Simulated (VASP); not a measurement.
# VSe2 under strain, part 4 of 7

Aim: follow the pressure of VSe2 through compression, expansion and shear. All runs use PBEsol. Left out of this account: 1 further run (fields: a reference on another mesh). The start is a computed cell from the Materials Project.

VASP 6.6.1; PBEsol, spin-polarised from a ferromagnetic start (one magnetic atom a cell); plane waves and PAW (V_sv, Se).

Still holding for the runs below: The cell holds one magnetic atom, so no antiferromagnetic order fits into it. Spin-orbit coupling is off here; it would split degenerate levels.

So far, pressure (GPa): step 2 (bands, cell as listed) -4.90; step 3 (cell volume +4.0 %) -7.30; step 4 (cell volume +8.0 %) -9.02.

## 5. Bands, sheared, principal strains -2.4, -0.3, +2.8 %

The cell is sheared at fixed volume, which lowers its symmetry.

Contents of INCAR:

```
SYSTEM = VSe2
PREC = Accurate
ENCUT = 400
EDIFF = 1E-06
NELM = 100
ISMEAR = -1
SIGMA = 0.05
LREAL = .FALSE.
ALGO = Normal
GGA = PS
NBANDS = 29
ISPIN = 2
MAGMOM = 2 0 0
LASPH = .TRUE.
LMAXMIX = 4
LORBIT = 11
LWAVE = .FALSE.
LCHARG = .FALSE.
KPAR = 4
```

Contents of POSCAR:

```
VSe2
1.0
    3.3845380000      0.0380550000      0.0206180000
   -1.6593130000      3.0016530000     -0.0589350000
    0.0382090000     -0.1040550000      6.3171140000
V Se
1 2
Direct
    0.0000000000      0.0000000000      0.0000000000
    0.6666666700      0.3333333300      0.7587290600
    0.3333333300      0.6666666700      0.2412709400
```

Contents of KPOINTS:

```
Automatic mesh
0
Gamma
10 10 5
0 0 0
```

Contents of KPOINTS_OPT:

```
Line mode
16
Line-mode
Reciprocal
 -0.50000000   0.00000000   0.00000000 X
  0.00000000   0.00000000   0.00000000 GAMMA

  0.00000000   0.00000000   0.00000000 GAMMA
  0.00000000   0.00000000   0.50000000 Y

 -0.50000000   0.00000000   0.50000000 L
  0.00000000   0.00000000   0.00000000 GAMMA

  0.00000000   0.00000000   0.00000000 GAMMA
  0.00000000   0.50000000  -0.50000000 Z

 -0.50000000   0.50000000  -0.50000000 N
  0.00000000   0.00000000   0.00000000 GAMMA

  0.00000000   0.00000000   0.00000000 GAMMA
  0.00000000   0.50000000   0.00000000 M

 -0.50000000   0.50000000   0.00000000 R
  0.00000000   0.00000000   0.00000000 GAMMA
```

Potentials, in the order of the species: V_sv and Se (PBE family, release 64).

The run is started by

```
mpirun -np 4 vasp_std
```

The log of the run:

```text
[... set-up lines as in an earlier step ...]
 entering main loop
       N       E                     dE             d eps       ncg     rms          rms(c)
DAV:   1     0.169775215403E+03    0.16978E+03   -0.97584E+03 30168   0.661E+02
DAV:   2    -0.139111814853E+02   -0.18369E+03   -0.17576E+03 32227   0.218E+02
DAV:   3    -0.221443334867E+02   -0.82332E+01   -0.81600E+01 35398   0.475E+01
DAV:   4    -0.222014774194E+02   -0.57144E-01   -0.57126E-01 33177   0.429E+00
DAV:   5    -0.222017875687E+02   -0.31015E-03   -0.31015E-03 34070   0.341E-01    0.209E+01
DAV:   6    -0.254612467395E+02   -0.32595E+01   -0.58948E+01 31993   0.344E+01    0.270E+01
DAV:   7    -0.203506025573E+02    0.51106E+01   -0.88266E+01 34029   0.387E+01    0.100E+01
DAV:   8    -0.194875857453E+02    0.86302E+00   -0.20640E+00 32898   0.693E+00    0.415E+00
DAV:   9    -0.193781104805E+02    0.10948E+00   -0.38197E-01 33760   0.276E+00    0.129E+00
DAV:  10    -0.193727001241E+02    0.54104E-02   -0.47599E-02 33171   0.974E-01    0.725E-01
DAV:  11    -0.193749643888E+02   -0.22643E-02   -0.21352E-02 31658   0.481E-01    0.205E-01
DAV:  12    -0.193755640492E+02   -0.59966E-03   -0.15026E-03 32793   0.160E-01    0.174E-01
DAV:  13    -0.193760309191E+02   -0.46687E-03   -0.94315E-04 32505   0.103E-01    0.112E-01
DAV:  14    -0.193762221464E+02   -0.19123E-03   -0.78039E-04 32994   0.857E-02    0.504E-02
DAV:  15    -0.193762393992E+02   -0.17253E-04   -0.13379E-04 33456   0.450E-02    0.181E-02
DAV:  16    -0.193762414753E+02   -0.20761E-05   -0.16586E-05 32569   0.139E-02    0.668E-03
DAV:  17    -0.193762414532E+02    0.22092E-07   -0.12589E-06 21861   0.461E-03
   1 F= -.19376241E+02 E0= -.19370361E+02  d E =-.117614E-01  mag=     0.7897
 Start KPOINTS_OPT (optional k-point list driver)
k-point batch [1-112\112]
       N       E                     dE             ncg
DAV:   1    -0.112280034435E+05   -0.54751E+05    13576
DAV:   2    -0.313884547315E+05   -0.20160E+05    14214
DAV:   3    -0.322119508168E+05   -0.82350E+03    15693
DAV:   4    -0.322180371533E+05   -0.60863E+01    15072
DAV:   5    -0.322180739780E+05   -0.36825E-01    15050
DAV:   6    -0.322180744413E+05   -0.46335E-03    15472
DAV:   7    -0.322180744486E+05   -0.73218E-05    12735
DAV:   8    -0.322180744491E+05   -0.45529E-06    10573
```

Elapsed: 86 s, on 4 MPI ranks of Intel Xeon 6975P-C (Granite Rapids), shared host; peak memory 3.2 GiB.

Parts of OUTCAR (step 5):

```text
   k-points           NKPTS =    252   k-points in BZ     NKDIM =    252   number of bands    NBANDS=     29

   ENCUT  =  400.0 eV  29.40 Ry    5.42 a.u.   5.52  5.59 10.30*2*pi/ulx,y,z

   NELECT =      25.0000    total number of electrons

 E-fermi :   4.5409

 spin component 1
 k-point     1 :       0.0000    0.0000    0.0000
  band No.  band energies     occupation
    ...
      9       2.0436      1.00000
     10       3.8859      1.00000
     11       4.0545      0.99994
     12       4.1087      0.99982
     13       4.1500      0.99960
     14       5.0029      0.00010
     15       5.3218      0.00000
     16       7.5256      0.00000
     17       7.5572      0.00000
     18      10.0698      0.00000
    ...

 k-point     2 :       0.1000   -0.0000    0.0000
  band No.  band energies     occupation
    ...
      9       1.9757      1.00000
     10       3.4714      1.00000
     11       3.7361      1.00000
     12       4.0798      0.99990
     13       4.2165      0.99848
     14       4.9491      0.00028
     15       5.2730      0.00000
     16       7.0416      0.00000
     17       7.4737      0.00000
     18      10.6232      0.00000
    ...

  Total       -2.1284168     -2.7858592     -0.8187150     -0.2977731      0.7102980     -0.1860826
  in kB      -52.8238173    -69.1404597    -20.3191645     -7.3902396     17.6284324     -4.6182645
  external PRESSURE =     -47.4278138 kB  Pullay stress =       0.0000000 kB

 POSITION                                       TOTAL-FORCE (eV/Angst)
 -----------------------------------------------------------------------------------
      0.00000      0.00000      0.00000         0.000000     -0.000000      0.000000
      1.73224      0.94697      4.78708         0.056910     -0.209875      0.065145
      0.03119      1.98868      1.49172        -0.056910      0.209875     -0.065145
 -----------------------------------------------------------------------------------
    total drift:                               -0.000000     -0.000000     -0.000000

  FREE ENERGIE OF THE ION-ELECTRON SYSTEM (eV)
  ---------------------------------------------------
  free  energy   TOTEN  =       -19.3762414532 eV

  energy  without entropy=      -19.3644800848  energy(sigma->0) =      -19.37036077

 magnetization (x)
# of ion       s       p       d       tot
------------------------------------------
    1        0.013   0.006   0.824   0.843
    2       -0.001  -0.061   0.005  -0.057
    3       -0.001  -0.061   0.005  -0.057
--------------------------------------------------
tot          0.011  -0.115   0.833   0.729

[... 1 part as in an earlier step ...]

[... 19 further parts left out ...]
```

The path and its labels are those of the sheared lattice, so a letter need not mean the same point as in the unstrained cell.

This step gave:

* irreducible k-points: 252
* symmetry operations: 2
* free energy (TOTEN): -19.38 eV
* energy at zero smearing: -19.37 eV
* Fermi energy: 4.541 eV
* pressure: -4.743 GPa
* moment of the cell, from the last line of the log: 0.7897 μB

Spin moment in the PAW sphere by atom:

| atom | spin moment in the PAW sphere (μB) |
| --- | --- |
| V1 | 0.843 |
| Se2 | -0.057 |
| Se3 | -0.057 |

Spin up. Electronic bands along the path, in eV, zero at the Fermi level; # counts the bands kept:

| point | #4 | #5 | #6 | #7 | #8 | #9 | #10 | #11 |
| --- | --- | --- | --- | --- | --- | --- | --- | --- |
| X | -2.75 | -2.67 | -1.27 | -0.78 | 0.14 | 0.67 | 2.47 | 2.98 |
| 0.47 of the way | -2.52 | -1.33 | -1.15 | -0.63 | 0.47 | 0.60 | 2.35 | 2.86 |
| Γ | -0.66 | -0.49 | -0.43 | -0.39 | 0.46 | 0.78 | 2.98 | 3.02 |
| 0.47 of the way | -1.57 | -0.66 | -0.49 | 0.07 | 0.40 | 0.74 | 3.06 | 3.09 |
| Y | -2.48 | -0.66 | -0.49 | 0.17 | 0.33 | 0.69 | 3.13 | 3.20 |
| jump to L | -2.76 | -1.67 | -1.07 | -1.04 | 0.14 | 0.65 | 2.62 | 3.05 |
| 0.47 of the way | -2.56 | -1.26 | -1.09 | -0.72 | 0.67 | 0.87 | 1.70 | 2.65 |
| Γ | -0.66 | -0.49 | -0.43 | -0.39 | 0.46 | 0.78 | 2.98 | 3.02 |
| 0.53 of the way | -2.32 | -1.70 | -1.25 | -0.63 | 0.47 | 0.74 | 2.43 | 2.80 |
| Z | -2.55 | -1.90 | -1.10 | -0.88 | 0.15 | 0.57 | 2.65 | 3.11 |
| jump to N | -2.98 | -1.50 | -1.36 | -0.99 | 0.22 | 0.67 | 2.57 | 3.07 |
| 0.47 of the way | -2.72 | -1.43 | -1.05 | -0.63 | 0.60 | 0.87 | 1.73 | 2.61 |
| Γ | -0.66 | -0.49 | -0.43 | -0.39 | 0.46 | 0.78 | 2.98 | 3.02 |
| 0.47 of the way | -2.34 | -1.17 | -0.98 | -0.63 | 0.43 | 0.81 | 2.27 | 2.80 |
| M | -2.89 | -2.47 | -1.08 | -0.84 | 0.15 | 0.59 | 2.50 | 2.97 |
| jump to R | -2.88 | -2.58 | -1.57 | -0.77 | 0.23 | 0.69 | 2.53 | 2.92 |
| 0.47 of the way | -2.68 | -1.50 | -1.07 | -0.62 | 0.48 | 0.52 | 2.40 | 2.82 |
| Γ | -0.66 | -0.49 | -0.43 | -0.39 | 0.46 | 0.78 | 2.98 | 3.02 |

Of the projections kept (V, Se), the largest for each band there; the rest of the weight can lie on other orbitals:

| point | #4 | #5 | #6 | #7 | #8 | #9 | #10 | #11 |
| --- | --- | --- | --- | --- | --- | --- | --- | --- |
| X | Se 0.91 | V 0.59 | Se 0.92 | V 0.84 | V 1.00 | V 0.96 | V 0.79 | V 0.59 |
| Γ | V 0.97 | V 0.98 | Se 0.97 | V 0.92 | Se 0.96 | Se 0.97 | Se 0.51 | Se 0.52 |
| Y | V 0.67 | V 0.97 | V 0.98 | V 0.84 | Se 0.96 | Se 0.98 | Se 0.53 | Se 0.52 |
| L | V 0.57 | Se 0.91 | Se 0.91 | V 0.88 | V 1.00 | V 0.97 | V 0.62 | V 0.73 |
| Γ | V 0.97 | V 0.98 | Se 0.97 | V 0.92 | Se 0.96 | Se 0.97 | Se 0.51 | Se 0.52 |
| Z | V 0.58 | Se 0.91 | V 0.88 | Se 0.92 | V 1.00 | V 0.97 | V 0.60 | V 0.72 |

Spin down. Electronic bands along the path, in eV, zero at the Fermi level; # counts the bands kept:

| point | #3 | #4 | #5 | #6 | #7 | #8 | #9 | #10 |
| --- | --- | --- | --- | --- | --- | --- | --- | --- |
| X | -2.97 | -2.73 | -2.43 | -1.30 | -0.12 | 1.01 | 1.54 | 2.84 |
| 0.47 of the way | -3.24 | -2.31 | -1.13 | -1.00 | 0.06 | 1.17 | 1.23 | 2.68 |
| Γ | -2.23 | -0.46 | 0.13 | 0.36 | 0.40 | 0.41 | 0.71 | 3.19 |
| 0.47 of the way | -2.22 | -1.49 | 0.13 | 0.34 | 0.38 | 0.67 | 0.78 | 3.26 |
| Y | -2.49 | -2.21 | 0.13 | 0.27 | 0.37 | 0.62 | 0.94 | 3.34 |
| jump to L | -2.98 | -2.54 | -1.66 | -1.09 | -0.36 | 1.01 | 1.51 | 2.95 |
| 0.47 of the way | -3.34 | -2.35 | -1.05 | -0.94 | -0.04 | 1.23 | 1.59 | 2.08 |
| Γ | -2.23 | -0.46 | 0.13 | 0.36 | 0.40 | 0.41 | 0.71 | 3.19 |
| 0.53 of the way | -3.15 | -2.10 | -1.63 | -0.95 | 0.07 | 1.17 | 1.31 | 2.77 |
| Z | -2.87 | -2.32 | -1.89 | -0.90 | -0.44 | 1.01 | 1.42 | 2.99 |
| jump to N | -3.05 | -2.78 | -1.49 | -1.38 | -0.27 | 1.04 | 1.54 | 2.90 |
| 0.47 of the way | -3.24 | -2.53 | -1.18 | -0.96 | 0.08 | 1.16 | 1.57 | 2.11 |
| Γ | -2.23 | -0.46 | 0.13 | 0.36 | 0.40 | 0.41 | 0.71 | 3.19 |
| 0.47 of the way | -2.87 | -2.12 | -0.91 | -0.80 | 0.05 | 1.13 | 1.32 | 2.59 |
| M | -2.95 | -2.87 | -2.22 | -1.10 | -0.18 | 1.01 | 1.45 | 2.87 |
| jump to R | -2.97 | -2.66 | -2.57 | -1.60 | -0.08 | 1.04 | 1.57 | 2.89 |
| 0.47 of the way | -3.19 | -2.48 | -1.27 | -1.00 | 0.13 | 1.10 | 1.20 | 2.73 |
| Γ | -2.23 | -0.46 | 0.13 | 0.36 | 0.40 | 0.41 | 0.71 | 3.19 |

Of the projections kept (V, Se), the largest for each band there; the rest of the weight can lie on other orbitals:

| point | #3 | #4 | #5 | #6 | #7 | #8 | #9 | #10 |
| --- | --- | --- | --- | --- | --- | --- | --- | --- |
| X | Se 0.54 | Se 0.91 | V 0.53 | Se 0.92 | V 0.84 | V 1.00 | V 0.97 | V 0.81 |
| Γ | V 0.60 | Se 0.97 | V 0.97 | V 0.96 | Se 0.97 | V 0.95 | Se 0.98 | V 0.53 |
| Y | V 0.60 | V 0.61 | V 0.97 | Se 0.97 | V 0.98 | Se 0.98 | V 0.85 | V 0.51 |
| L | Se 0.57 | V 0.51 | Se 0.92 | Se 0.92 | V 0.89 | V 1.00 | V 0.97 | V 0.67 |
| Γ | V 0.60 | Se 0.97 | V 0.97 | V 0.96 | Se 0.97 | V 0.95 | Se 0.98 | V 0.53 |
| Z | Se 0.56 | V 0.51 | Se 0.92 | Se 0.92 | V 0.89 | V 1.00 | V 0.98 | V 0.66 |

Force by atom:

| atom | x (eV/Å) | y (eV/Å) | z (eV/Å) | size |
| --- | --- | --- | --- | --- |
| V1 | 0.000 | 0.000 | 0.000 | 0.000 |
| Se2 | 0.057 | -0.210 | 0.065 | 0.227 |
| Se3 | -0.057 | 0.210 | -0.065 | 0.227 |

 The pressure is -4.74 GPa, and the symmetry operations fall from 12 to 2.

(Continued in part 5 of 7.)

[Lines on the potential files, build, host, timing and source positions are cut from VASP's logs without a mark.]

[Logs are printed without paths, hosts, clocks, repeated set-up lines and the standing remarks that a program may print on its own settings, such as how far it seeks lower states.]

[Hosts, paths, dates, database ids (printed as entryN), source tags and the programs' standing remarks are cut or masked in the printed files.]

[A measured line is paired with the nearest computed mode of its activity, which favours agreement.]

[In band tables of VASP the shares of atoms and orbitals are scaled to a sum of 1 inside the atoms' spheres.]
